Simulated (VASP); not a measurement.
# Which native defect does WC (Qusongite) form most easily?, part 3 of 7

Aim: formation energies of the vacancies and antisites of WC (Qusongite), in the two limits of its composition. The start is a cell from a database of measured crystal structures.

VASP 6.6.1, plane waves and PAW; the level of theory is named at each step.

So far. Step 2 (The host at zero pressure): The run ended after 3 ionic steps, 0.002 eV below its first step, once forces and stress met EDIFFG = -0.02. Step 3 (The perfect supercell): The host is treated as a metal, as its relaxation found a gap under 0.3 eV or none, and only the neutral defect is run.

## Step 4: Reference C

This step: PBEsol; plane waves and PAW (C) (VASP 6.6.1).

System of this step: C. Symmetry: Fd-3m, No. 227, cubic system. The conventional cell has a = 3.570 Å, b = 3.570 Å, c = 3.570 Å, α = 90.00°, β = 90.00°, γ = 90.00°. Nearest to C lie 4 C at 1.55 Å.

The reference for C is its crystal, relaxed at the cutoff of the large cell.

INCAR

```
SYSTEM = C
PREC = Normal
ENCUT = 400
EDIFF = 1E-05
NELM = 120
ISMEAR = 0
SIGMA = 0.1
LREAL = Auto
ALGO = Fast
GGA = PS
NBANDS = 10
LORBIT = 11
LWAVE = .FALSE.
LCHARG = .FALSE.
KPAR = 8
LASPH = .TRUE.
IBRION = 2
NSW = 25
ISIF = 3
EDIFFG = -0.02
POTIM = 0.4
```

POSCAR

```
C
1.0
    0.0000000000      1.7850000000      1.7850000000
    1.7850000000      0.0000000000      1.7850000000
    1.7850000000      1.7850000000      0.0000000000
C
2
Direct
    0.0000000000      0.0000000000      0.0000000000
    0.2500000000      0.2500000000      0.2500000000
```

KPOINTS

```
Automatic mesh
0
Gamma
13 13 13
0 0 0
```

The projector-augmented-wave data sets are C (PBE family, release 64).

Run with:

```console
> mpirun -np 8 vasp_std
```

The log of the run:

```text
[banner, memory and clock lines left out]
running    8 mpi-ranks, on    1 nodes
 distrk:  each k-point on    1 cores,    8 groups
 distr:  one band on    1 cores,    1 groups

 POSCAR found type information on POSCAR C
 POSCAR found :  1 types and       2 ions
 [... a notice as in an earlier step ...]

|                                                                             |
|               ----> ADVICE to this user running VASP <----                  |
|                                                                             |
|     You have a (more or less) 'small supercell' and for smaller cells       |
|     it is recommended to use the reciprocal-space projection scheme!        |
|     The real-space optimization is not efficient for small cells and it     |
|     is also less accurate ...                                               |
|     Therefore, set LREAL=.FALSE. in the INCAR file.                         |
|                                                                             |

 [... a notice as in an earlier step ...]

 LDA part: xc-table for (Slater+PW92), standard interpolation
 POSCAR, INCAR and KPOINTS ok, starting setup
 FFT: planning ... GRIDC
 FFT: planning ... GRID_SOFT
 FFT: planning ... GRID
 WAVECAR not read
 entering main loop
       N       E                     dE             d eps       ncg     rms          rms(c)
DAV:   1    -0.443189789707E+01   -0.44319E+01   -0.41853E+03  1754   0.636E+02
DAV:   2    -0.196317558377E+02   -0.15200E+02   -0.14511E+02  2296   0.107E+02
DAV:   3    -0.199059194077E+02   -0.27416E+00   -0.27373E+00  1984   0.113E+01
DAV:   4    -0.199063794862E+02   -0.46008E-03   -0.46006E-03  1818   0.543E-01
DAV:   5    -0.199063799242E+02   -0.43798E-06   -0.43800E-06  1912   0.162E-02    0.562E+00
RMM:   6    -0.194256565575E+02    0.48072E+00   -0.17913E-01  1680   0.309E+00    0.332E+00
RMM:   7    -0.192567879253E+02    0.16887E+00   -0.25611E-01  1680   0.388E+00    0.685E-01
RMM:   8    -0.192575596370E+02   -0.77171E-03   -0.77494E-03  1680   0.902E-01    0.602E-02
RMM:   9    -0.192576196239E+02   -0.59987E-04   -0.60963E-04  1674   0.234E-01    0.245E-02
RMM:  10    -0.192576291606E+02   -0.95367E-05   -0.63049E-05  1651   0.654E-02
   1 F= -.19257629E+02 E0= -.19257629E+02  d E =-.192576E+02
 curvature:   0.00 expect dE= 0.000E+00 dE for cont linesearch  0.000E+00
 trial: gam= 0.00000 g(F)=  0.387E-44 g(S)=  0.258E-01 ort = 0.000E+00 (trialstep = 0.100E+01)
 search vector abs. value=  0.258E-01
 bond charge predicted
       N       E                     dE             d eps       ncg     rms          rms(c)
DAV:   1    -0.192651555931E+02   -0.75360E-02   -0.40444E-01  1862   0.552E+00    0.588E-01
RMM:   2    -0.192603214299E+02    0.48342E-02   -0.40645E-03  1680   0.564E-01    0.324E-01
RMM:   3    -0.192583616648E+02    0.19598E-02   -0.24195E-03  1680   0.386E-01    0.334E-02
RMM:   4    -0.192583660542E+02   -0.43894E-05   -0.97465E-05  1669   0.105E-01
   2 F= -.19258366E+02 E0= -.19258366E+02  d E =-.736894E-03
 trial-energy change:   -0.000737  1 .order   -0.000151   -0.025811    0.025509
 step:   0.5200(harm=  0.5029)  dis= 0.00000  next Energy=   -19.264423 (dE=-0.679E-02)
 bond charge predicted
       N       E                     dE             d eps       ncg     rms          rms(c)
DAV:   1    -0.192659892313E+02   -0.76276E-02   -0.91460E-02  1790   0.260E+00    0.280E-01
RMM:   2    -0.192649071294E+02    0.10821E-02   -0.89370E-04  1680   0.262E-01    0.155E-01
RMM:   3    -0.192644698939E+02    0.43724E-03   -0.54436E-04  1680   0.182E-01    0.137E-02
RMM:   4    -0.192644702260E+02   -0.33216E-06   -0.22079E-05  1508   0.499E-02
   3 F= -.19264470E+02 E0= -.19264470E+02  d E =-.684107E-02
 curvature:  -0.25 expect dE=-0.827E-07 dE for cont linesearch -0.827E-07
 trial: gam=-0.00356 g(F)=  0.404E-44 g(S)=  0.329E-06 ort = 0.922E-04 (trialstep = 0.904E+00)
 search vector abs. value=  0.104E-09
 reached required accuracy - stopping structural energy minimisation
```

Elapsed: 2.6 s, on 8 MPI ranks of Intel Xeon Platinum 8259CL at 2.50GHz (Skylake/Cascade Lake), shared host; peak memory 0.77 GiB.

OUTCAR, selected parts (step 4):

```text
  LATTYP: Found a face centered cubic cell.
 ALAT       =     3.5700000000

 Subroutine GETGRP returns: Found 48 space group operations
 (whereof 24 operations were pure point group operations)

The static configuration has the point symmetry T_d .
 The point group associated with its full space group is O_h .

 Found     84 irreducible k-points:

   k-points           NKPTS =     84   k-points in BZ     NKDIM =     84   number of bands    NBANDS=     10

   dimension x,y,z NGX =    12 NGY =   12 NGZ =   12
   dimension x,y,z NGXF=    24 NGYF=   24 NGZF=   24

   ENCUT  =  400.0 eV  29.40 Ry    5.42 a.u.   4.12  4.12  4.12*2*pi/ulx,y,z

   NELECT =       8.0000    total number of electrons

 E-fermi :  10.4670

 k-point     1 :       0.0000    0.0000    0.0000
  band No.  band energies     occupation
      1     -11.7974      2.00000
      2       9.9826      2.00000
      3       9.9837      2.00000
      4       9.9837      2.00000
      5      15.5671      0.00000
      6      15.5689      0.00000
      7      15.5689      0.00000
      8      23.7255      0.00000
      9      29.1484      0.00000
    ...

 k-point     2 :       0.0769    0.0000    0.0000
  band No.  band energies     occupation
      1     -11.6311      2.00000
      2       8.8889      2.00000
      3       9.6931      2.00000
      4       9.6941      2.00000
      5      15.9442      0.00000
      6      15.9458      0.00000
      7      16.2124      0.00000
      8      23.8522      0.00000
      9      29.4344      0.00000
    ...

  Total       -0.0023845     -0.0023845     -0.0023845     -0.0000000      0.0000000      0.0000000
  in kB       -0.3427099     -0.3427099     -0.3427099     -0.0000000      0.0000000      0.0000000
  external PRESSURE =      -0.3427099 kB  Pullay stress =       0.0000000 kB

  energy-cutoff  :      400.00
  volume of cell :       11.15
      direct lattice vectors                 reciprocal lattice vectors
     0.000000000  1.773039195  1.773039195    -0.282001662  0.282001662  0.282001662
     1.773039195  0.000000000  1.773039195     0.282001662 -0.282001662  0.282001662
     1.773039195  1.773039195 -0.000000000     0.282001662  0.282001662 -0.282001662

 POSITION                                       TOTAL-FORCE (eV/Angst)
 -----------------------------------------------------------------------------------
      0.00000      0.00000      0.00000        -0.000000     -0.000000     -0.000000
      0.88652      0.88652      0.88652         0.000000      0.000000      0.000000
 -----------------------------------------------------------------------------------
    total drift:                               -0.000000     -0.000000      0.000000

  FREE ENERGIE OF THE ION-ELECTRON SYSTEM (eV)
  ---------------------------------------------------
  free  energy   TOTEN  =       -19.2644702260 eV

  energy  without entropy=      -19.2644702260  energy(sigma->0) =      -19.26447023

 total charge
# of ion       s       p       d       tot
------------------------------------------
    1        0.830   1.765   0.000   2.595
    2        0.830   1.765   0.000   2.595
--------------------------------------------------
tot          1.660   3.530   0.000   5.189

[... 1 part as in an earlier step ...]

[... 7 further parts left out ...]
```

CONTCAR:

```
C
   1.00000000000000
     0.0000000000000000    1.7730391951253262    1.7730391951253262
     1.7730391951253262    0.0000000000000000    1.7730391951253262
     1.7730391951253262    1.7730391951253262   -0.0000000000000000
  C
     2
Direct
     0.0000000000000000    0.0000000000000000    0.0000000000000000
     0.2500000000000000    0.2500000000000000    0.2500000000000000
```

The gap is read on the k-mesh alone, so it is an upper bound where the band edges lie off the mesh. The run keeps the 48 symmetry operations of its start, so it cannot find a distortion of lower symmetry.

Relaxation path:

```csv
step,energy less that of the first step (eV),largest force (eV/Å),pressure (GPa),volume (Å³)
1,0.0000,0.0000,-9.41,11.37
2,-0.0007,0.0000,9.66,10.94
3,-0.0068,0.0000,-0.03,11.15
```

```csv
"conventional cell, symmetrised",before,after,change
a (Å),3.570,3.546,-0.7 %
b (Å),3.570,3.546,-0.7 %
c (Å),3.570,3.546,-0.7 %
volume (Å³/atom),5.69,5.57,-2.0 %
```

The relaxed structure:

```xyz
2
Lattice="0.0000 1.7730 1.7730 1.7730 0.0000 1.7730 1.7730 1.7730 0.0000" Properties=species:S:1:pos:R:3 pbc="T T T"
C     0.0000    0.0000    0.0000
C     0.8865    0.8865    0.8865
```

This step gave:

| Item | Value |
| --- | --- |
| electronic cycles | 18 |
| electrons | 8 |
| free energy (TOTEN) | -19.26 eV |
| Fermi energy | 10.47 eV |
| metallic | no |
| gap on the k-mesh | 4.030 eV |
| least direct gap on the k-mesh | 5.583 eV |

The run ended after 3 ionic steps, 0.007 eV below its first step, once forces and stress met EDIFFG = -0.02.

Energy at zero smearing: -19.26447 eV.

## Step 5: Reference W

This step: PBEsol; plane waves and PAW (W) (VASP 6.6.1).

System of this step: W. It takes space group Im-3m (No. 229, cubic). The conventional cell has a = 3.160 Å, b = 3.160 Å, c = 3.160 Å, α = 90.00°, β = 90.00°, γ = 90.00°. W has 8 W at 2.74 Å nearest.

The reference for W is its crystal, relaxed at the cutoff of the large cell.

INCAR

```
SYSTEM = W
PREC = Normal
ENCUT = 400
EDIFF = 1E-05
NELM = 120
ISMEAR = 1
SIGMA = 0.1
LREAL = Auto
ALGO = Fast
GGA = PS
NBANDS = 9
LASPH = .TRUE.
LORBIT = 11
LWAVE = .FALSE.
LCHARG = .FALSE.
KPAR = 8
IBRION = 2
NSW = 25
ISIF = 3
EDIFFG = -0.02
POTIM = 0.4
```

POSCAR

```
W
1.0
   -1.5800000000      1.5800000000      1.5800000000
    1.5800000000     -1.5800000000      1.5800000000
    1.5800000000      1.5800000000     -1.5800000000
W
1
Direct
    0.0000000000      0.0000000000      0.0000000000
```

KPOINTS

```
Automatic mesh
0
Gamma
12 12 12
0 0 0
```

PAW data sets: W (PBE family, release 64).

Run with:

```console
> mpirun -np 8 vasp_std
```

The log of the run:

```text
[banner, memory and clock lines left out]
running    8 mpi-ranks, on    1 nodes
 distrk:  each k-point on    1 cores,    8 groups
 distr:  one band on    1 cores,    1 groups

 POSCAR found type information on POSCAR W
 POSCAR found :  1 types and       1 ions
 [... a notice as in an earlier step ...]

 [... a notice as in an earlier step ...]

 [... a notice as in an earlier step ...]

 LDA part: xc-table for (Slater+PW92), standard interpolation
 POSCAR, INCAR and KPOINTS ok, starting setup
 FFT: planning ... GRIDC
 FFT: planning ... GRID_SOFT
 FFT: planning ... GRID
 WAVECAR not read
 entering main loop
       N       E                     dE             d eps       ncg     rms          rms(c)
DAV:   1     0.254838864431E+01    0.25484E+01   -0.25361E+03  1312   0.451E+02
DAV:   2    -0.143193607331E+02   -0.16868E+02   -0.16082E+02  1568   0.116E+02
DAV:   3    -0.146117656056E+02   -0.29240E+00   -0.29210E+00  1482   0.123E+01
DAV:   4    -0.146124125200E+02   -0.64691E-03   -0.64688E-03  1561   0.662E-01
DAV:   5    -0.146124141519E+02   -0.16319E-05   -0.16310E-05  1485   0.275E-02    0.215E+01
RMM:   6    -0.140879447371E+02    0.52447E+00   -0.20924E-01  1296   0.311E+00    0.100E+01
RMM:   7    -0.138817340284E+02    0.20621E+00   -0.30285E-01  1299   0.350E+00    0.338E-01
RMM:   8    -0.138814801309E+02    0.25390E-03   -0.17013E-02  1296   0.140E+00    0.753E-01
RMM:   9    -0.138816709938E+02   -0.19086E-03   -0.28653E-03  1296   0.377E-01    0.640E-01
RMM:  10    -0.138812185276E+02    0.45247E-03   -0.17162E-03  1296   0.335E-01    0.156E-01
RMM:  11    -0.138811840124E+02    0.34515E-04   -0.12167E-04  1296   0.122E-01    0.123E-01
RMM:  12    -0.138811879424E+02   -0.39301E-05   -0.17463E-05  1080   0.254E-02
   1 F= -.13881188E+02 E0= -.13880870E+02  d E =-.138812E+02
 curvature:   0.00 expect dE= 0.000E+00 dE for cont linesearch  0.000E+00
 trial: gam= 0.00000 g(F)=  0.916E-67 g(S)=  0.231E-01 ort = 0.000E+00 (trialstep = 0.100E+01)
 search vector abs. value=  0.231E-01
 bond charge predicted
       N       E                     dE             d eps       ncg     rms          rms(c)
DAV:   1    -0.138773953791E+02    0.37886E-02   -0.92517E-01  1300   0.704E+00    0.309E+00
RMM:   2    -0.138651230161E+02    0.12272E-01   -0.56302E-03  1296   0.596E-01    0.129E+00
RMM:   3    -0.138621416097E+02    0.29814E-02   -0.37933E-03  1296   0.392E-01    0.908E-02
RMM:   4    -0.138622133654E+02   -0.71756E-04   -0.21157E-04  1289   0.151E-01    0.153E-01
RMM:   5    -0.138621932141E+02    0.20151E-04   -0.21910E-05  1118   0.335E-02    0.264E-01
RMM:   6    -0.138623032665E+02   -0.11005E-03   -0.79980E-05  1191   0.506E-02    0.343E-01
RMM:   7    -0.138623005663E+02    0.27002E-05   -0.60269E-06   889   0.187E-02
   2 F= -.13862301E+02 E0= -.13862188E+02  d E =0.188874E-01
 trial-energy change:    0.018887  1 .order    0.019565   -0.023114    0.062245
 step:   0.2804(harm=  0.2708)  dis= 0.00000  next Energy=   -13.884444 (dE=-0.326E-02)
 bond charge predicted
       N       E                     dE             d eps       ncg     rms          rms(c)
DAV:   1    -0.138926407673E+02   -0.30338E-01   -0.46464E-01  1300   0.487E+00    0.233E+00
RMM:   2    -0.138860846094E+02    0.65562E-02   -0.30436E-03  1296   0.470E-01    0.981E-01
RMM:   3    -0.138845403781E+02    0.15442E-02   -0.20503E-03  1296   0.286E-01    0.973E-02
RMM:   4    -0.138845613247E+02   -0.20947E-04   -0.10256E-04  1270   0.110E-01    0.151E-01
RMM:   5    -0.138845933594E+02   -0.32035E-04   -0.32741E-05  1172   0.309E-02    0.336E-01
RMM:   6    -0.138846141175E+02   -0.20758E-04   -0.17350E-05  1033   0.215E-02    0.911E-01
RMM:   7    -0.138846103532E+02    0.37643E-05   -0.50159E-06   755   0.160E-02
   3 F= -.13884610E+02 E0= -.13884292E+02  d E =-.342241E-02
 curvature:  -0.14 expect dE=-0.102E-05 dE for cont linesearch -0.102E-05
 trial: gam= 0.00000 g(F)=  0.000E+00 g(S)=  0.757E-05 ort =-0.418E-03 (trialstep = 0.856E+00)
 search vector abs. value=  0.757E-05
 reached required accuracy - stopping structural energy minimisation
```

Run time: 5.6 s. Hardware: 8 MPI ranks; peak memory 0.82 GiB.

Parts of OUTCAR (step 5):

```text
   k-points           NKPTS =     72   k-points in BZ     NKDIM =     72   number of bands    NBANDS=      9

   ENCUT  =  400.0 eV  29.40 Ry    5.42 a.u.   4.46  4.46  4.46*2*pi/ulx,y,z

   NELECT =       6.0000    total number of electrons

 E-fermi :   7.7880

 k-point     1 :       0.0000    0.0000    0.0000
  band No.  band energies     occupation
      1      -1.8787      2.00000
      2       6.5872      2.00000
      3       6.5872      2.00000
      4       6.5872      2.00000
      5      10.1249      0.00000
      6      10.1249      0.00000
      7      23.2024      0.00000
      8      23.2024      0.00000
      9      23.2024      0.00000

  Total        0.0080856      0.0080856      0.0080856      0.0000000      0.0000000      0.0000000
  in kB        0.8331213      0.8331213      0.8331213      0.0000000      0.0000000      0.0000000
  external PRESSURE =       0.8331213 kB  Pullay stress =       0.0000000 kB

 POSITION                                       TOTAL-FORCE (eV/Angst)
 -----------------------------------------------------------------------------------
      0.00000      0.00000      0.00000         0.000000      0.000000      0.000000
 -----------------------------------------------------------------------------------
    total drift:                               -0.000000     -0.000000     -0.000000

  FREE ENERGIE OF THE ION-ELECTRON SYSTEM (eV)
  ---------------------------------------------------
  free  energy   TOTEN  =       -13.8846103532 eV

  energy  without entropy=      -13.8836560716  energy(sigma->0) =      -13.88429226

[... 1 part as in an earlier step ...]

[... 15 further parts left out ...]
```

CONTCAR:

```
W
   1.00000000000000
    -1.5723601944960417    1.5723601944960417    1.5723601944960417
     1.5723601944960417   -1.5723601944960417    1.5723601944960417
     1.5723601944960417    1.5723601944960417   -1.5723601944960417
  W
     1
Direct
     0.0000000000000000    0.0000000000000000    0.0000000000000000
```

Relaxation path:

```csv
step,energy less that of the first step (eV),largest force (eV/Å),pressure (GPa),volume (Å³)
1,0.0000,0.0000,-4.54,15.78
2,0.0189,0.0000,12.87,14.98
3,-0.0034,0.0000,0.08,15.55
```

```csv
"conventional cell, symmetrised",before,after,change
a (Å),3.160,3.145,-0.5 %
b (Å),3.160,3.145,-0.5 %
c (Å),3.160,3.145,-0.5 %
volume (Å³/atom),15.78,15.55,-1.4 %
```

Final coordinates:

```xyz
1
Lattice="-1.5724 1.5724 1.5724 1.5724 -1.5724 1.5724 1.5724 1.5724 -1.5724" Properties=species:S:1:pos:R:3 pbc="T T T"
W     0.0000    0.0000    0.0000
```

This step gave:

```yaml
electronic_cycles: 26
electrons: 6
free_energy_toten: -13.88 eV
energy_at_zero_smearing: -13.88 eV
fermi_energy: 7.788 eV
metallic: yes
```

The run ended after 3 ionic steps, 0.003 eV below its first step, once forces and stress met EDIFFG = -0.02.

Energy at zero smearing: -13.88429 eV.

(Continued in part 4 of 7.)

[Lines on the potential files, build, host, timing and source positions are cut from VASP's logs without a mark.]

[Logs are printed without paths, hosts, clocks, repeated set-up lines and the standing remarks that a program may print on its own settings, such as how far it seeks lower states.]

[Hosts, paths, dates, database ids (printed as entryN), source tags and the programs' standing remarks are cut or masked in the printed files.]

[Runs that stopped without an error message from VASP are left out.]

[In band tables of VASP the shares of atoms and orbitals are scaled to a sum of 1 inside the atoms' spheres.]
